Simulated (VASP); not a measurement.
# AsH6NO4 (I-42d) in VASP: electric field gradients with r2SCAN

Aim: the electric field gradients of AsH6NO4 with r2SCAN.

Everything below comes from runs of VASP 6.6.1. Logs are shortened: lines on timing, memory, paths and dates and some standing lists are left out, and cuts for length are marked.

## (1) The cell of the first run

It takes space group I-42d (No. 122, tetragonal). The conventional cell has a = 8.043 Å, b = 8.043 Å, c = 7.033 Å, α = 90.00°, β = 90.00°, γ = 90.00°. Within 1.4 Å of H (site symmetry 1) lie 1 N at 1.03 Å. H (site symmetry 2) has 2 O at 1.22 Å within 1.6 Å. As (site symmetry -4) has 4 O at 1.73 Å within 2.3 Å. N (site symmetry -4) has 4 H at 1.03 Å within 1.4 Å. Within 1.6 Å of O (site symmetry 1) lie 1 H at 1.22 Å.

## (2) Electric field gradients, r2SCAN

The input, POSCAR:

```
AsH6NO4
1.0
   -4.0213900000      4.0213900000      3.5167370000
    4.0213900000     -4.0213900000      3.5167370000
    4.0213900000      4.0213900000     -3.5167370000
H As N O
12 2 2 8
Direct
    0.2974800000      0.7440180000      0.3650850000
    0.3710670000      0.5059820000      0.0534620000
    0.3789330000      0.9323950000      0.6349150000
    0.4525200000      0.3176050000      0.9465380000
    0.0676050000      0.7025200000      0.4465380000
    0.4940180000      0.5474800000      0.8650850000
    0.2559820000      0.6210670000      0.5534620000
    0.6823950000      0.6289330000      0.1349150000
    0.3750000000      0.9844870000      0.1094870000
    0.8750000000      0.2655130000      0.8905130000
    0.7344870000      0.6250000000      0.6094870000
    0.0155130000      0.1250000000      0.3905130000
    0.7500000000      0.2500000000      0.5000000000
    0.0000000000      0.0000000000      0.0000000000
    0.2500000000      0.7500000000      0.5000000000
    0.5000000000      0.5000000000      0.0000000000
    0.5087510000      0.9630270000      0.2550540000
    0.0420270000      0.2869730000      0.0457240000
    0.7079730000      0.2536970000      0.7449460000
    0.2412490000      0.9963030000      0.9542760000
    0.7463030000      0.4912490000      0.4542760000
    0.7130270000      0.7587510000      0.7550540000
    0.0369730000      0.2920270000      0.5457240000
    0.0036970000      0.9579730000      0.2449460000
```

The input, INCAR.step1:

```
SYSTEM = AsH6NO4
ALGO     = Normal         ! electronic algorithm
EDIFF    = 1E-4           ! SCF threshold, eV
ENCUT    = 520            ! plane-wave cutoff, eV
GGA      = PE             ! functional
ISMEAR   = -1             ! smearing method
LASPH    = .TRUE.         ! aspherical terms in the spheres
LCHARG   = .FALSE.        ! write CHGCAR
LREAL    = Auto         
LWAVE    = .TRUE.         ! write WAVECAR
NBANDS   = 58             ! bands
NELM     = 100            ! most SCF steps
PREC     = Accurate       ! precision mode
SIGMA    = 0.02           ! smearing width, eV
```

The input, INCAR.step2:

```
SYSTEM = AsH6NO4
ALGO     = Normal         ! electronic algorithm
EDIFF    = 1E-8           ! SCF threshold, eV
ENCUT    = 520            ! plane-wave cutoff, eV
ISIF     = 2              ! what is computed and relaxed
ISMEAR   = -1             ! smearing method
ISTART   = 1            
LASPH    = .TRUE.         ! aspherical terms in the spheres
LCHARG   = .FALSE.        ! write CHGCAR
LEFG     = .TRUE.       
LMIXTAU  = .TRUE.       
LREAL    = Auto         
LWAVE    = .FALSE.        ! write WAVECAR
METAGGA  = R2SCAN         ! meta-GGA
NBANDS   = 58             ! bands
NELM     = 100            ! most SCF steps
PREC     = Accurate       ! precision mode
SIGMA    = 0.02           ! smearing width, eV
```

The input, KPOINTS:

```
k-points
0
G
  5 5 5
  0 0 0
```

Potentials or basis: VASP PAW PBE potentials, release 64 (H, As, N, O).

The run is started by

```sh
cat potpaw_PBE.64/H/POTCAR potpaw_PBE.64/As/POTCAR potpaw_PBE.64/N/POTCAR potpaw_PBE.64/O/POTCAR > POTCAR
cp INCAR.step1 INCAR
mpirun -np 1 vasp_std > vasp.out
cp INCAR.step2 INCAR
mpirun -np 1 vasp_std > vasp.out
```

OUTCAR:

```text
SYSTEM = AsH6NO4
   EDIFF = 1E-8
   ENCUT = 520
   ISIF = 2
   ISMEAR = -1
   ISTART = 1
   LASPH = .TRUE.
   LREAL = Auto
   METAGGA = R2SCAN
   NELM = 100
   PREC = Accurate

 ion  position               nearest neighbor table
   1  0.297  0.744  0.365-  15 1.03
   2  0.371  0.506  0.053-  16 1.03
   3  0.379  0.932  0.635-  15 1.03
   4  0.453  0.318  0.947-  16 1.03
   5  0.068  0.703  0.447-  15 1.03
   6  0.494  0.547  0.865-  16 1.03
   7  0.256  0.621  0.553-  15 1.03
   8  0.682  0.629  0.135-  16 1.03
   9  0.375  0.984  0.109-  20 1.22  17 1.22
  10  0.875  0.266  0.891-  18 1.22  19 1.22
  11  0.734  0.625  0.609-  21 1.22  22 1.22
  12  0.016  0.125  0.391-  23 1.22  24 1.22
  13  0.750  0.250  0.500-  19 1.73  17 1.73  23 1.73  21 1.73
  14  0.000  0.000  0.000-  24 1.73  22 1.73  18 1.73  20 1.73
  15  0.250  0.750  0.500-   1 1.03   5 1.03   3 1.03   7 1.03
  16  0.500  0.500  0.000-   4 1.03   6 1.03   8 1.03   2 1.03
  17  0.509  0.963  0.255-   9 1.22  13 1.73
  18  0.042  0.287  0.046-  10 1.22  14 1.73
  19  0.708  0.254  0.745-  10 1.22  13 1.73
  20  0.241  0.996  0.954-   9 1.22  14 1.73
  21  0.746  0.491  0.454-  11 1.22  13 1.73
  22  0.713  0.759  0.755-  11 1.22  14 1.73
  23  0.037  0.292  0.546-  12 1.22  13 1.73
  24  0.004  0.958  0.245-  12 1.22  14 1.73

  LATTYP: Found a body centered tetragonal cell.
 ALAT       =     8.0427800000
 C/A-ratio  =     0.8745078194

  Lattice vectors:

 A1 = (  -4.0213900000,   4.0213900000,   3.5167370000)
 A2 = (   4.0213900000,  -4.0213900000,   3.5167370000)
 A3 = (   4.0213900000,   4.0213900000,  -3.5167370000)

Analysis of symmetry for initial positions (statically):
=====================================================================
 Subroutine PRICEL returns:
 Original cell was already a primitive cell.

 Routine SETGRP: Setting up the symmetry group for a
 body centered tetragonal supercell.

 Subroutine GETGRP returns: Found  8 space group operations
 (whereof  4 operations were pure point group operations)
 out of a pool of 16 trial point group operations.

The static configuration has the point symmetry S_4 .
 The point group associated with its full space group is D_2d.

Analysis of symmetry for dynamics (positions and initial velocities):
=====================================================================
 Subroutine PRICEL returns:
 Original cell was already a primitive cell.

 Routine SETGRP: Setting up the symmetry group for a
 body centered tetragonal supercell.

 Subroutine GETGRP returns: Found  8 space group operations
 (whereof  4 operations were pure point group operations)
 out of a pool of 16 trial point group operations.

The dynamic configuration has the point symmetry S_4 .
 The point group associated with its full space group is D_2d.

 Subroutine INISYM returns: Found  8 space group operations
 (whereof  4 operations are pure point group operations),
 and found     1 'primitive' translations

----------------------------------------------------------------------------------------

                                     Primitive cell

  volume of cell :     227.4847

  direct lattice vectors                    reciprocal lattice vectors
    -4.021390000  4.021390000  3.516737000     0.000000000  0.124335118  0.142177251
     4.021390000 -4.021390000  3.516737000     0.124335118  0.000000000  0.142177251
     4.021390000  4.021390000 -3.516737000     0.124335118  0.124335118  0.000000000

  length of vectors
     6.686598103  6.686598103  6.686598103     0.188874541  0.188874541  0.175836410

  position of ions in fractional coordinates (direct lattice)
     0.297480000  0.744018000  0.365085000
     0.371067000  0.505982000  0.053462000
     0.378933000  0.932395000  0.634915000
     0.452520000  0.317605000  0.946538000
     0.067605000  0.702520000  0.446538000
     0.494018000  0.547480000  0.865085000
[... 16 lines left out ...]
     0.036973000  0.292027000  0.545724000
     0.003697000  0.957973000  0.244946000
[... 97 lines left out ...]
   NFREE  =      0    steps in history (QN), initial steepest desc. (CG)
   ISIF   =      2    stress and relaxation
   ISYM   =      2    0-nonsym 1-usesym 2-fastsym
   POTIM  = 0.5000    time-step for ionic-motion
   TEBEG  =    0.0;   TEEND  =   0.0 temperature during run
   PSTRESS=    0.0 pullay stress
   NELECT =      80.0000    total number of electrons
   NUPDOWN=      -1.0000    fix difference up-down
   EMIN   =  10.00;   EMAX   =-10.00  energy-range for DOS
   EFERMI =   0.00;   METHOD = LEGACY
   ISMEAR =    -1;   SIGMA  =   0.02  broadening in eV -4-tet -1-fermi 0-gaus
   EFERMI_NEDOS =   21; number of points for ismear=-14 and -15
   IALGO  =     38    algorithm
   IMIX   =      4    mixing-type and parameters
     AMIX     =   0.40;   BMIX     =  1.00
     AMIX_MAG =   1.60;   BMIX_MAG =  1.00
  volume/ion in A,a.u.               =       9.48        63.96
  Fermi-wavevector in a.u.,A,eV,Ry     =   1.155546  2.183666 18.167690  1.335288
  Thomas-Fermi vector in A             =   2.292174
   LORBIT       =      0    0 simple, 1 ext, 2 COOP (PROOUT), +10 PAW based schemes
   METAGGA = R2SCAN    functional components
   LHFCALC =     F    Hartree Fock is set to
   AEXX    =    0.0000 exact exchange contribution
   IVDW    =     0    specifies the selected vdW correction
   LEPSILON=     F    determine dielectric tensor
   LRPA    =     F    only Hartree local field effects (RPA)
 non-spin polarized calculation
  energy-cutoff  :      520.00
  volume of cell :      227.48
 maximum number of plane-waves:      6177
 NGX is ok and might be reduce to    50
   NGX = 25   NGY = 25   NGZ = 25

 number of electron      80.0000024 magnetization

 Free energy of the ion-electron system (eV)
  ---------------------------------------------------
  ext. energy  EPLUGINS =         0.00000000
  ---------------------------------------------------
  free energy    TOTEN  =      -158.81788882 eV

  energy without entropy =     -158.81788882  energy(sigma->0) =     -158.81788882

 E-fermi :  -1.2536     XC(G=0):  -8.8521

 val. band max:       -1.7136997168   @ k =  -0.2000   0.2000   0.2000
 cond. band min:       2.8192012767   @ k =   0.0000   0.0000   0.0000
 fundamental gap:      4.5329009936
 Fermi energy:        -1.2536336564

 k-point     1 :       0.0000    0.0000    0.0000
  band No.  band energies     occupation
      1     -21.7829      2.00000
      2     -20.9044      2.00000
      3     -20.0749      2.00000
      4     -20.0749      2.00000
      5     -19.9903      2.00000
      6     -19.3832      2.00000
[... 979 lines left out ...]
     51       8.6516      0.00000
     52       8.8039      0.00000
 [bands above 52 left out]

------------------------ aborting loop because EDIFF is reached ----------------------------------------

  FORCE on cell =-STRESS in cart. coord.  units (eV):
  Direction    XX          YY          ZZ          XY          YZ          ZX
  --------------------------------------------------------------------------------------
  -------------------------------------------------------------------------------------
  Total       -6.6190695     -6.6190695     -5.6222342      0.0000000      0.0000000      0.0000000
  in kB      -46.6181737    -46.6181737    -39.5974522      0.0000000      0.0000000      0.0000000
  external PRESSURE =     -44.2779332 kB  Pullay stress =       0.0000000 kB

 VOLUME and BASIS-vectors are now :
 -----------------------------------------------------------------------------
  energy-cutoff  :      520.00
  volume of cell :      227.48
      direct lattice vectors                 reciprocal lattice vectors
    -4.021390000  4.021390000  3.516737000     0.000000000  0.124335118  0.142177251
     4.021390000 -4.021390000  3.516737000     0.124335118  0.000000000  0.142177251
     4.021390000  4.021390000 -3.516737000     0.124335118  0.124335118  0.000000000

 POSITION                                       TOTAL-FORCE (eV/Angst)
 -----------------------------------------------------------------------------------
      3.26385     -0.32755      2.37877         0.241267      0.035237     -0.171793
      0.75754     -0.32755      2.89634        -0.241267      0.035237      0.171793
      4.77893      0.32755      2.37877        -0.241267     -0.035237     -0.171793
      3.26385      4.34894     -0.62040         0.241267     -0.035237      0.171793
      4.34894     -0.75754      1.13797        -0.035237      0.241267      0.171793
      3.69384      3.26385      0.62040         0.035237      0.241267     -0.171793
[... 16 lines left out ...]
      3.22024      1.16890     -0.76216         0.242353     -0.563400     -0.519431
      4.82254     -2.85249      2.52053        -0.242353     -0.563400      0.519431
 -----------------------------------------------------------------------------------
    total drift:                               -0.000005     -0.000005     -0.000006

  FREE ENERGIE OF THE ION-ELECTRON SYSTEM (eV)
  ---------------------------------------------------
  free  energy   TOTEN  =      -158.8178888172 eV

  energy  without entropy=     -158.8178888172  energy(sigma->0) =     -158.81788882

 Electric field gradients (V/A^2)
---------------------------------------------------------------------
 ion       V_xx      V_yy      V_zz      V_xy      V_xz      V_yz
---------------------------------------------------------------------
   1      10.339    -9.847    -0.492    10.450   -19.235    -7.802
   2      10.339    -9.847    -0.492   -10.449   -19.234     7.802
   3      10.339    -9.847    -0.492    10.450    19.235     7.802
   4      10.339    -9.847    -0.492   -10.450    19.235    -7.801
   5      -9.847    10.339    -0.492   -10.450    -7.801    19.235
   6      -9.847    10.339    -0.492    10.450    -7.802   -19.235
[... 16 lines left out ...]
  23      21.283    -1.153   -20.130   -67.213   -47.299    90.045
  24      21.283    -1.153   -20.130    67.211   -47.298   -90.047
---------------------------------------------------------------------

 Electric field gradients after diagonalization (V/A^2)
 (convention: |V_zz| > |V_xx| > |V_yy|)
----------------------------------------------------------------------
 ion       V_xx      V_yy      V_zz     asymmetry (V_yy - V_xx)/ V_zz
----------------------------------------------------------------------
   1     -15.067   -14.188    29.255       0.030
   2     -15.067   -14.188    29.254       0.030
   3     -15.068   -14.188    29.256       0.030
   4     -15.067   -14.188    29.255       0.030
   5     -15.067   -14.188    29.255       0.030
   6     -15.067   -14.188    29.255       0.030
[... 16 lines left out ...]
  23    -102.292   -35.138   137.430       0.489
  24    -102.294   -35.136   137.430       0.489
----------------------------------------------------------------------

           NMR quadrupolar parameters

 Cq : quadrupolar parameter    Cq=e*Q*V_zz/h
 eta: asymmetry parameters     (V_yy - V_xx)/ V_zz
 Q  : nuclear electric quadrupole moment in mb (millibarn)
----------------------------------------------------------------------
 ion       Cq(MHz)       eta       Q (mb)
----------------------------------------------------------------------
   1       0.071       0.030       1.000
   2       0.071       0.030       1.000
   3       0.071       0.030       1.000
   4       0.071       0.030       1.000
   5       0.071       0.030       1.000
   6       0.071       0.030       1.000
[... 16 lines left out ...]
  23       0.332       0.489       1.000
  24       0.332       0.489       1.000
----------------------------------------------------------------------
```

Wall time 18 min (1 thread of AMD EPYC 9R45 (Zen 5), shared host); peak memory 0.45 GiB.

What came out:

| Quantity | Value |
| --- | --- |
| Free energy | -158.8179 eV |
| Pressure | -4.4 GPa |
| Largest force | 0.804 eV/Å |
| Band gap on the k mesh | 4.53 eV (least direct gap 4.54 eV) |
| Largest electric field gradient by atom | H +29.3, +3.7 (each value once); As +7.7; N -0.7; O +137.4 V/Å² |

Forces in eV/Å, atoms in the order of the input:
```
H    0.241  0.035 -0.172
H   -0.241  0.035  0.172
H   -0.241 -0.035 -0.172
H    0.241 -0.035  0.172
H   -0.035  0.241  0.172
H    0.035  0.241 -0.172
H    0.035 -0.241  0.172
H   -0.035 -0.241 -0.172
H    0.005  0.000  0.000
H   -0.005  0.000  0.000
H    0.000  0.005  0.000
H    0.000 -0.005  0.000
As   0.000  0.000  0.000
As   0.000  0.000  0.000
N    0.000  0.000  0.000
N    0.000  0.000  0.000
O    0.563  0.242  0.519
O   -0.563  0.242 -0.519
O   -0.563 -0.242  0.519
O    0.563 -0.242 -0.519
O   -0.242  0.563 -0.519
O    0.242  0.563  0.519
O    0.242 -0.563 -0.519
O   -0.242 -0.563  0.519
```

Stress tensor (GPa, compression positive):
```
-4.66  0.00  0.00
 0.00 -4.66  0.00
 0.00  0.00 -3.96
```

Electric field gradients, principal values (V/Å²):
```tsv
atom	least	middle	greatest (by size)
1 H	-14.188	-15.067	29.255
2 H	-14.188	-15.067	29.254
3 H	-14.188	-15.068	29.256
4 H	-14.188	-15.067	29.255
5 H	-14.188	-15.067	29.255
6 H	-14.188	-15.067	29.255
7 H	-14.188	-15.067	29.254
8 H	-14.188	-15.068	29.256
9 H	-1.788	-1.945	3.733
10 H	-1.788	-1.945	3.733
11 H	-1.788	-1.945	3.733
12 H	-1.788	-1.945	3.733
13 As	-3.848	-3.849	7.697
14 As	-3.848	-3.849	7.697
15 N	0.348	0.352	-0.700
16 N	0.348	0.352	-0.700
17 O	-35.135	-102.293	137.429
18 O	-35.138	-102.292	137.430
19 O	-35.136	-102.294	137.430
20 O	-35.135	-102.294	137.429
21 O	-35.135	-102.294	137.429
22 O	-35.135	-102.293	137.429
23 O	-35.138	-102.292	137.430
24 O	-35.136	-102.294	137.430
```

Caveat: the cell stands under tension; without QUAD_EFG the Cq values of the log hold for a quadrupole moment of 1 mb, not for the nuclei; the PAW data sets were made with another functional, which shifts forces and pressure a little. A k mesh can miss the band edges.
